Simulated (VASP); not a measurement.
# BiTeBr (P3m1) in VASP: single point with r2SCAN

Aim: the single point of BiTeBr with r2SCAN.

Program: VASP 6.6.1. These are calculated values, not measurements. Logs are shortened: lines on timing, memory, paths and dates and some standing lists are left out, and cuts for length are marked.

## (1) The cell of the first run

Symmetry: P3m1, No. 156, trigonal system. Conventional cell: a = 4.268 Å, b = 4.268 Å, c = 6.624 Å, α = 90.00°, β = 90.00°, γ = 120.00°. Bi (site symmetry 3m) has 3 Te at 3.02 Å and 3 Br at 3.10 Å within 4.0 Å. Within 4.0 Å of Te (site symmetry 3m) lie 3 Bi at 3.02 Å and 3 Br at 3.88 Å. Within 4.1 Å of Br (site symmetry 3m) lie 3 Bi at 3.10 Å and 3 Te at 3.88 Å.

## (2) Single point, r2SCAN (epitaxial xy strain -0.4%)

POSCAR reads:

```
BiTeBr
1.0
    4.2684095985      0.0000000000      0.0000000000
   -2.1342047993      3.6965511461      0.0000000000
    0.0000000000      0.0000000000      6.6236272647
Bi Te Br
1 1 1
Direct
    0.0000000000      0.0000000000      0.0071949476
    0.3333333333      0.6666666667      0.2700170370
    0.6666666667      0.3333333333      0.7227880153
```

INCAR.step1 reads:

```
SYSTEM = BiTeBr
PREC = Accurate
ENCUT = 520
ISMEAR = 0
SIGMA = 0.01
LREAL = .False.
LASPH = .True.
NELM = 100
NBANDS = 21
GGA = PE
ALGO = Normal
EDIFF = 1E-4
LWAVE = .True.
LCHARG = .False.
```

INCAR.step2 reads:

```
SYSTEM = BiTeBr
PREC = Accurate
ENCUT = 520
EDIFF = 1E-6
ISMEAR = 0
SIGMA = 0.01
LREAL = .False.
LASPH = .True.
NELM = 100
ALGO = Normal
ISIF = 2
LWAVE = .False.
LCHARG = .False.
METAGGA = R2SCAN
LMIXTAU = .True.
NBANDS = 21
ISTART = 1
```

KPOINTS reads:

```
Automatic mesh
0
Gamma
  12 12 4
  0 0 0
```

Potentials or basis: VASP PAW PBE potentials, release 64 (Bi_d, Te, Br).

The run is started by

```sh
$ cat potpaw_PBE.64/Bi_d/POTCAR potpaw_PBE.64/Te/POTCAR potpaw_PBE.64/Br/POTCAR > POTCAR
$ cp INCAR.step1 INCAR
$ mpirun -np 1 vasp_std > vasp.out
$ cp INCAR.step2 INCAR
$ mpirun -np 1 vasp_std > vasp.out
```

OUTCAR:

```text
SYSTEM = BiTeBr
   PREC = Accurate
   ENCUT = 520
   EDIFF = 1E-6
   ISMEAR = 0
   LREAL = .False.
   LASPH = .True.
   NELM = 100
   ISIF = 2
   METAGGA = R2SCAN
   ISTART = 1

 ion  position               nearest neighbor table
   1  0.000  0.000  0.007-   2 3.02   2 3.02   2 3.02   3 3.10   3 3.10   3 3.10
   2  0.333  0.667  0.270-   1 3.02   1 3.02   1 3.02
   3  0.667  0.333  0.723-   1 3.10   1 3.10   1 3.10

  LATTYP: Found a hexagonal cell.
 ALAT       =     4.2684095985
 C/A-ratio  =     1.5517787391

  Lattice vectors:

 A1 = (   4.2684095985,   0.0000000000,   0.0000000000)
 A2 = (  -2.1342047993,   3.6965511461,   0.0000000000)
 A3 = (   0.0000000000,   0.0000000000,   6.6236272647)

Analysis of symmetry for initial positions (statically):
=====================================================================
 Subroutine PRICEL returns:
 Original cell was already a primitive cell.

 Routine SETGRP: Setting up the symmetry group for a
 hexagonal supercell.

 Subroutine GETGRP returns: Found  6 space group operations
 (whereof  6 operations were pure point group operations)
 out of a pool of 24 trial point group operations.

The static configuration has the point symmetry C_3v.

Analysis of symmetry for dynamics (positions and initial velocities):
=====================================================================
 Subroutine PRICEL returns:
 Original cell was already a primitive cell.

 Routine SETGRP: Setting up the symmetry group for a
 hexagonal supercell.

 Subroutine GETGRP returns: Found  6 space group operations
 (whereof  6 operations were pure point group operations)
 out of a pool of 24 trial point group operations.

The dynamic configuration has the point symmetry C_3v.

 Subroutine INISYM returns: Found  6 space group operations
 (whereof  6 operations are pure point group operations),
 and found     1 'primitive' translations

----------------------------------------------------------------------------------------

                                     Primitive cell

  volume of cell :     104.5102

  direct lattice vectors                    reciprocal lattice vectors
     4.268409598  0.000000000  0.000000000     0.234279297  0.135261215  0.000000000
    -2.134204799  3.696551146  0.000000000     0.000000000  0.270522430  0.000000000
     0.000000000  0.000000000  6.623627265     0.000000000  0.000000000  0.150974679

  length of vectors
     4.268409598  4.268409599  6.623627265     0.270522430  0.270522430  0.150974679

  position of ions in fractional coordinates (direct lattice)
     0.000000000  0.000000000  0.007194948
     0.333333333  0.666666667  0.270017037
     0.666666667  0.333333333  0.722788015

  ion indices of the primitive-cell ions
   primitive index   ion index
                 1           1
                 2           2
                 3           3

----------------------------------------------------------------------------------------

 KPOINTS: Automatic mesh

Automatic generation of k-mesh.
 Grid dimensions read from file:
 generate k-points for:   12   12    4

 Generating k-lattice:

  Cartesian coordinates                     Fractional coordinates (reciprocal lattice)
     0.019523275  0.011271768  0.000000000     0.083333333 -0.000000000  0.000000000
     0.000000000  0.022543536  0.000000000     0.000000000  0.083333333  0.000000000
     0.000000000  0.000000000  0.037743670     0.000000000  0.000000000  0.250000000

  Length of vectors
     0.022543536  0.022543536  0.037743670

  Shift w.r.t. Gamma in fractional coordinates (k-lattice)
     0.000000000  0.000000000  0.000000000

 Subroutine IBZKPT returns following result:
 ===========================================

 Found     69 irreducible k-points:

 Following reciprocal coordinates:
            Coordinates               Weight
  0.000000  0.000000  0.000000      1.000000
  0.083333 -0.000000  0.000000      6.000000
  0.166667 -0.000000  0.000000      6.000000
  0.250000  0.000000  0.000000      6.000000
  0.333333  0.000000  0.000000      6.000000
  0.416667 -0.000000  0.000000      6.000000
[... 16 lines left out ...]
  0.166667 -0.000000  0.250000      6.000000
  0.000000  0.166667  0.250000      6.000000
 [... further k-points ...]
   k-points           NKPTS =     69   k-points in BZ     NKDIM =     69   number of bands    NBANDS=     21
   number of dos      NEDOS =    301   number of ions     NIONS =      3
   total plane-waves  NPLWV =  51200
   dimension x,y,z NGX =    32 NGY =   32 NGZ =   50
   dimension x,y,z NGXF=    64 NGYF=   64 NGZF=  100
   ions per type =               1   1   1
   NGX,Y,Z   is equivalent  to a cutoff of  12.46, 12.46, 12.55 a.u.
   NGXF,Y,Z  is equivalent  to a cutoff of  24.93, 24.93, 25.10 a.u.
 SYSTEM =  BiTeBr
   PREC   = accura    normal or accurate (medium, high low for compatibility)
   ISTART =      1    job   : 0-new  1-cont  2-samecut
   ICHARG =      0    charge: 1-file 2-atom 10-const
   ISPIN  =      1    spin polarized calculation?
   LNONCOLLINEAR =      F non collinear calculations
   LSORBIT =      F    spin-orbit coupling
   LASPH  =      T    aspherical Exc in radial PAW
   ENCUT  =  520.0 eV  38.22 Ry    6.18 a.u.   7.94  7.94 12.32*2*pi/ulx,y,z
   NELM   =    100;   NELMIN=  2; NELMDL=  0     # of ELM steps
   EDIFF  = 0.1E-05   stopping-criterion for ELM
   LREAL  =      F    real-space projection
   EDIFFG = 0.1E-04   stopping-criterion for IOM
   NSW    =      0    number of steps for IOM
   IBRION =     -1    ionic relax: 0-MD 1-quasi-New 2-CG
   NFREE  =      0    steps in history (QN), initial steepest desc. (CG)
   ISIF   =      2    stress and relaxation
   ISYM   =      2    0-nonsym 1-usesym 2-fastsym
   POTIM  = 0.5000    time-step for ionic-motion
   TEBEG  =    0.0;   TEEND  =   0.0 temperature during run
   PSTRESS=    0.0 pullay stress
   NELECT =      28.0000    total number of electrons
   NUPDOWN=      -1.0000    fix difference up-down
   EMIN   =  10.00;   EMAX   =-10.00  energy-range for DOS
   EFERMI =   0.00;   METHOD = LEGACY
   ISMEAR =     0;   SIGMA  =   0.01  broadening in eV -4-tet -1-fermi 0-gaus
   EFERMI_NEDOS =   21; number of points for ismear=-14 and -15
   IALGO  =     38    algorithm
   IMIX   =      4    mixing-type and parameters
     AMIX     =   0.40;   BMIX     =  1.00
     AMIX_MAG =   1.60;   BMIX_MAG =  1.00
  volume/ion in A,a.u.               =      34.84       235.09
  Fermi-wavevector in a.u.,A,eV,Ry     =   1.055378  1.994375 15.154472  1.113822
  Thomas-Fermi vector in A             =   2.190574
   LORBIT       =      0    0 simple, 1 ext, 2 COOP (PROOUT), +10 PAW based schemes
   METAGGA = R2SCAN    functional components
   LHFCALC =     F    Hartree Fock is set to
   AEXX    =    0.0000 exact exchange contribution
   IVDW    =     0    specifies the selected vdW correction
   LEPSILON=     F    determine dielectric tensor
   LRPA    =     F    only Hartree local field effects (RPA)
 non-spin polarized calculation
 Gauss-broadening in eV      SIGMA  =   0.01
  energy-cutoff  :      520.00
  volume of cell :      104.51
 maximum number of plane-waves:      2836
   NGX = 15   NGY = 15   NGZ = 25

 number of electron      27.9999994 magnetization

 Free energy of the ion-electron system (eV)
  ---------------------------------------------------
  ext. energy  EPLUGINS =         0.00000000
  ---------------------------------------------------
  free energy    TOTEN  =       -98.83843199 eV

  energy without entropy =      -98.83843199  energy(sigma->0) =      -98.83843199

 E-fermi :   3.5632     XC(G=0):  -9.1942

 val. band max:        3.4474146581   @ k =   0.0000   0.0000   0.5000
 cond. band min:       4.9224347931   @ k =   0.0000   0.0000   0.5000
 fundamental gap:      1.4750201351
 Fermi energy:         3.5632457260

 k-point     1 :       0.0000    0.0000    0.0000
  band No.  band energies     occupation
      1     -19.9742      2.00000
      2     -19.9742      2.00000
      3     -19.9592      2.00000
      4     -19.9549      2.00000
      5     -19.9549      2.00000
      6     -11.6918      2.00000
[... 13 lines left out ...]
     20      11.5817      0.00000
     21      11.7219      0.00000

 k-point     2 :       0.0833   -0.0000    0.0000
  band No.  band energies     occupation
      1     -19.9750      2.00000
      2     -19.9731      2.00000
      3     -19.9585      2.00000
      4     -19.9555      2.00000
      5     -19.9548      2.00000
      6     -11.6661      2.00000
[... 13 lines left out ...]
     20      11.2268      0.00000
     21      11.7030      0.00000

 k-point     3 :       0.1667   -0.0000    0.0000
  band No.  band energies     occupation
      1     -19.9775      2.00000
      2     -19.9703      2.00000
      3     -19.9578      2.00000
      4     -19.9557      2.00000
      5     -19.9545      2.00000
      6     -11.5946      2.00000
[... 13 lines left out ...]
     20      11.6812      0.00000
     21      11.7733      0.00000

 k-point     4 :       0.2500    0.0000    0.0000
  band No.  band energies     occupation
      1     -19.9813      2.00000
      2     -19.9672      2.00000
      3     -19.9597      2.00000
      4     -19.9533      2.00000
      5     -19.9527      2.00000
      6     -11.4941      2.00000
[... 13 lines left out ...]
     20      12.1364      0.00000
     21      12.1527      0.00000

 k-point     5 :       0.3333    0.0000    0.0000
  band No.  band energies     occupation
      1     -19.9855      2.00000
      2     -19.9652      2.00000
      3     -19.9615      2.00000
      4     -19.9509      2.00000
      5     -19.9494      2.00000
      6     -11.3900      2.00000
[... 13 lines left out ...]
     20      12.5864      0.00000
     21      12.8485      0.00000

 k-point     6 :       0.4167   -0.0000    0.0000
  band No.  band energies     occupation
      1     -19.9887      2.00000
      2     -19.9645      2.00000
      3     -19.9628      2.00000
      4     -19.9485      2.00000
      5     -19.9469      2.00000
      6     -11.3115      2.00000
[... 13 lines left out ...]
     20      13.1102      0.00000
     21      13.7897      0.00000

 k-point     7 :       0.5000    0.0000    0.0000
  band No.  band energies     occupation
      1     -19.9899      2.00000
      2     -19.9643      2.00000
      3     -19.9633      2.00000
      4     -19.9475      2.00000
      5     -19.9460      2.00000
      6     -11.2822      2.00000
[... 13 lines left out ...]
     20      13.3495      0.00000
     21      13.9097      0.00000
[... 291 lines left out ...]
      1     -19.9742      2.00000
      2     -19.9742      2.00000
      3     -19.9591      2.00000
      4     -19.9548      2.00000
      5     -19.9548      2.00000
      6     -11.6709      2.00000
[... 13 lines left out ...]
     20      11.3714      0.00000
     21      11.3714      0.00000

 k-point    21 :       0.0833   -0.0000    0.2500
  band No.  band energies     occupation
      1     -19.9750      2.00000
      2     -19.9731      2.00000
      3     -19.9584      2.00000
      4     -19.9555      2.00000
      5     -19.9548      2.00000
      6     -11.6463      2.00000
[... 13 lines left out ...]
     20      11.3959      0.00000
     21      11.5862      0.00000

 k-point    22 :       0.0000    0.0833    0.2500
  band No.  band energies     occupation
      1     -19.9750      2.00000
      2     -19.9731      2.00000
      3     -19.9584      2.00000
      4     -19.9555      2.00000
      5     -19.9548      2.00000
      6     -11.6463      2.00000
[... 13 lines left out ...]
     20      11.3321      0.00000
     21      11.4198      0.00000

 k-point    23 :       0.1667   -0.0000    0.2500
  band No.  band energies     occupation
      1     -19.9775      2.00000
      2     -19.9703      2.00000
      3     -19.9577      2.00000
      4     -19.9557      2.00000
      5     -19.9545      2.00000
      6     -11.5777      2.00000
[... 13 lines left out ...]
     20      11.7289      0.00000
     21      11.9592      0.00000

 k-point    24 :       0.0000    0.1667    0.2500
  band No.  band energies     occupation
      1     -19.9775      2.00000
      2     -19.9703      2.00000
      3     -19.9578      2.00000
      4     -19.9557      2.00000
      5     -19.9545      2.00000
      6     -11.5780      2.00000
[... 13 lines left out ...]
     20      11.4918      0.00000
     21      11.4948      0.00000

 [... further k-points ...]

------------------------ aborting loop because EDIFF is reached ----------------------------------------

  FORCE on cell =-STRESS in cart. coord.  units (eV):
  Direction    XX          YY          ZZ          XY          YZ          ZX
  --------------------------------------------------------------------------------------
  -------------------------------------------------------------------------------------
  Total        0.6880218      0.6880218      0.5816922     -0.0000000      0.0000000     -0.0000000
  in kB       10.5476100     10.5476100      8.9175420     -0.0000000      0.0000000     -0.0000000
  external PRESSURE =      10.0042540 kB  Pullay stress =       0.0000000 kB

 VOLUME and BASIS-vectors are now :
 -----------------------------------------------------------------------------
  energy-cutoff  :      520.00
  volume of cell :      104.51
      direct lattice vectors                 reciprocal lattice vectors
     4.268409598  0.000000000  0.000000000     0.234279297  0.135261215  0.000000000
    -2.134204799  3.696551146  0.000000000     0.000000000  0.270522430  0.000000000
     0.000000000  0.000000000  6.623627265     0.000000000  0.000000000  0.150974679

 POSITION                                       TOTAL-FORCE (eV/Angst)
 -----------------------------------------------------------------------------------
      0.00000      0.00000      0.04766         0.000000      0.000000     -0.016796
     -0.00000      2.46437      1.78849        -0.000000      0.000000      0.000489
      2.13420      1.23218      4.78748        -0.000000      0.000000      0.016307
 -----------------------------------------------------------------------------------
    total drift:                                0.000000     -0.000000      0.000629

  FREE ENERGIE OF THE ION-ELECTRON SYSTEM (eV)
  ---------------------------------------------------
  free  energy   TOTEN  =       -98.8384319891 eV

  energy  without entropy=      -98.8384319891  energy(sigma->0) =      -98.83843199
```

It took 6.1 min on 1 thread of Intel Xeon Platinum 8259CL at 2.50GHz (Skylake/Cascade Lake), shared host; peak memory 0.35 GiB.

What came out:

| Property | Result |
| --- | --- |
| Free energy | -98.8384 eV |
| Pressure | 1.0 GPa |
| Largest force | 0.017 eV/Å |
| Band gap on the k mesh | 1.48 eV |

Forces on the atoms (eV/Å):
```
Bi   0.000  0.000 -0.017
Te   0.000  0.000  0.000
Br   0.000  0.000  0.016
```

Caveat: the cell differs from its parent crystal (epitaxial xy strain -0.4%); the PAW data sets were made with another functional, which shifts forces and pressure a little; spin-orbit coupling is left out, which moves the levels of the heavy elements. A k mesh can miss the band edges.
